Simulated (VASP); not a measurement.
# AgAu (Fm-3m) in VASP: settings compared, part 3 of 3

VASP 6.6.1.

### Step 6. Single point, PBEsol, non-collinear spin, zero start, spin-orbit coupling

This run uses another cell than the first one, of 17.25 Å³/atom.

File INCAR:

```
PREC     = Accurate       # precision mode
ENCUT    = 500            # plane-wave cutoff, eV
EDIFF    = 1E-6           # SCF threshold, eV
ISMEAR   = -1             # smearing method
SIGMA    = 0.1            # smearing width, eV
LREAL    = False          # projectors in reciprocal space
LASPH    = True           # aspherical terms in the spheres
NELM     = 200            # most SCF steps
ALGO     = Normal         # electronic algorithm
ISIF     = 2              # what is computed and relaxed
LWAVE    = False          # write WAVECAR
LCHARG   = False          # write CHGCAR
MAGMOM   = 0 0 0 0 0 0    # initial moments
LORBIT   = 11             # projections on sites
LSORBIT  = True           # spin-orbit coupling
GGA_COMPAT= False        
LORBMOM  = True         
LMAXMIX  = 4              # l up to which the mixer works
GGA      = PS             # functional
NBANDS   = 34             # bands
```

File KPOINTS:

```
Automatic mesh
0
Gamma
  15 15 15
```

File POSCAR:

```
AgAu
1.0
    0.0000000000      2.5837771300      2.5837771300
    2.5837771300      0.0000000000      2.5837771300
    2.5837771300      2.5837771300      0.0000000000
Ag Au
1 1
Direct
    0.5000000000      0.5000000000      0.5000000000
    0.0000000000      0.0000000000      0.0000000000
```

Potentials or basis: VASP PAW PBE potentials, release 64 (Ag, Au).

Run with:

```sh
> cat potpaw_PBE.64/Ag/POTCAR potpaw_PBE.64/Au/POTCAR > POTCAR
> mpirun -np 1 vasp_ncl > vasp.out
```

OUTCAR:

```text
PREC = Accurate
   ENCUT = 500
   EDIFF = 1E-6
   ISMEAR = -1
   LREAL = False
   LASPH = True
   NELM = 200
   ISIF = 2
   LORBIT = 11
   LSORBIT = True
   GGA = PS

 ion  position               nearest neighbor table
   1  0.500  0.500  0.500-   2 2.58   2 2.58   2 2.58   2 2.58   2 2.58   2 2.58
   2  0.000  0.000  0.000-   1 2.58   1 2.58   1 2.58   1 2.58   1 2.58   1 2.58

  LATTYP: Found a face centered cubic cell.
 ALAT       =     5.1675542600

  Lattice vectors:

 A1 = (   0.0000000000,   2.5837771300,   2.5837771300)
 A2 = (   2.5837771300,   0.0000000000,   2.5837771300)
[... 1182 lines left out ...]
    -0.0531554    -0.0132888     0.0000000    -0.0132888     0.0000000
 l=   3
     0.0000000     0.0000000     0.0000000     0.0000000     0.0000000     0.0000000     0.0000000
     0.0000000     0.0000000     0.0000000     0.0000000     0.0000000     0.0000000     0.0000000
     0.0000000     0.0000000     0.0000000     0.0000000     0.0000000     0.0000000     0.0000000
     0.0000000     0.0000000     0.0000000     0.0000000     0.0000000     0.0000000     0.0000000
     0.0000000     0.0000000     0.0000000     0.0000000     0.0000000     0.0000000     0.0000000
     0.0000000     0.0000000     0.0000000     0.0000000     0.0000000     0.0000000     0.0000000
     0.0000000     0.0000000     0.0000000     0.0000000     0.0000000     0.0000000     0.0000000

 total charge

# of ion       s       p       d       tot
------------------------------------------
    1        0.480   0.401   9.175  10.056
    2        0.669   0.348   8.789   9.806
--------------------------------------------------
tot          1.149   0.749  17.964  19.862

 magnetization (x)

# of ion       s       p       d       tot
------------------------------------------
    1       -0.000  -0.000  -0.000  -0.000
    2        0.000   0.000   0.000   0.000
--------------------------------------------------
tot         -0.000  -0.000  -0.000  -0.000

 magnetization (y)

# of ion       s       p       d       tot
------------------------------------------
    1        0.000  -0.000  -0.000  -0.000
    2        0.000  -0.000  -0.000  -0.000
--------------------------------------------------
tot          0.000  -0.000  -0.000  -0.000

 magnetization (z)

# of ion       s       p       d       tot
------------------------------------------
    1       -0.000  -0.000   0.000  -0.000
    2       -0.000   0.000  -0.000  -0.000
--------------------------------------------------
tot         -0.000   0.000  -0.000  -0.000
```

stdout:

```text
POSCAR found type information on POSCAR AgAu
 POSCAR found :  2 types and       2 ions
 scaLAPACK will be used
 -----------------------------------------------------------------------------
|                                                                             |
|                                                                             |
|     You enforced a specific xc type in the INCAR file but a different       |
|     I HOPE YOU KNOW WHAT YOU ARE DOING!                                     |
|                                                                             |
 -----------------------------------------------------------------------------

 LDA part: xc-table for (Slater+PW92), standard interpolation
 POSCAR, INCAR and KPOINTS ok, starting setup
 FFT: planning ... GRIDC
 FFT: planning ... GRID_SOFT
 FFT: planning ... GRID
 WAVECAR not read
 entering main loop
```

Run time: 6.7 min. Hardware: 1 thread of Oxide Virtual Turin-like, shared host; peak memory 0.35 GiB.

What came out:

```
Free energy                                           : -6.7007 eV
Pressure                                              : 17.7 GPa
Net moment                                            : 0.00 μB per cell
Valence electrons inside the program's atomic spheres : Ag 10.06; Au 9.81
```

Moments on the atoms (μB; x, y, z):
```
Ag  0.00 0.00 0.00
Au  0.00 0.00 0.00
```

Caveat: the cell stands under pressure; the PAW data sets were made with another functional, which shifts forces and pressure a little.

### Step 7. Overview

```csv
level,spin,cell,k mesh,cutoff (eV),smearing,grid for exact exchange (PRECFOCK),share of exact exchange,screening parameter,gap on the mesh (eV),pressure (GPa),moment (μB)
PBEsol-based screened hybrid with 25 % exact exchange,off,"a = 3.823 Å, angles 60.0°, 2 atoms",5 × 5 × 5,400,fermi-dirac 0.05 eV,Normal,0.25,0.207 1/Å,none,-0.1,-
HF,off,"a = 4.135 Å, angles 60.0°, 2 atoms",5 × 5 × 5,400,fermi-dirac 0.05 eV,Normal,1,-,none,-0.6,-
PBEsol,"non-collinear, zero start, SOC","a = 3.654 Å, angles 60.0°, 2 atoms",10 × 10 × 10,500,fermi-dirac 0.1 eV,-,-,-,-,17.6,0.00
PBEsol,"non-collinear, zero start, SOC","a = 3.654 Å, angles 60.0°, 2 atoms",12 × 12 × 12,500,fermi-dirac 0.1 eV,-,-,-,-,17.7,0.00
PBEsol,"non-collinear, zero start, SOC","a = 3.654 Å, angles 60.0°, 2 atoms",15 × 15 × 15,500,fermi-dirac 0.1 eV,-,-,-,-,17.7,0.00
```

Alike in all rows: task single point; potentials or basis VASP PAW PBE potentials, release 64 (Ag, Au).

Caveats: some runs use coarse meshes; the PAW data sets were made with another functional, which shifts forces and pressure a little; the cell stands under pressure (at least some runs); spin-orbit coupling is left out, which moves the levels of the heavy elements (at least some runs).

Total energies depend on the potentials used, so only differences within one code and one set of settings carry meaning.
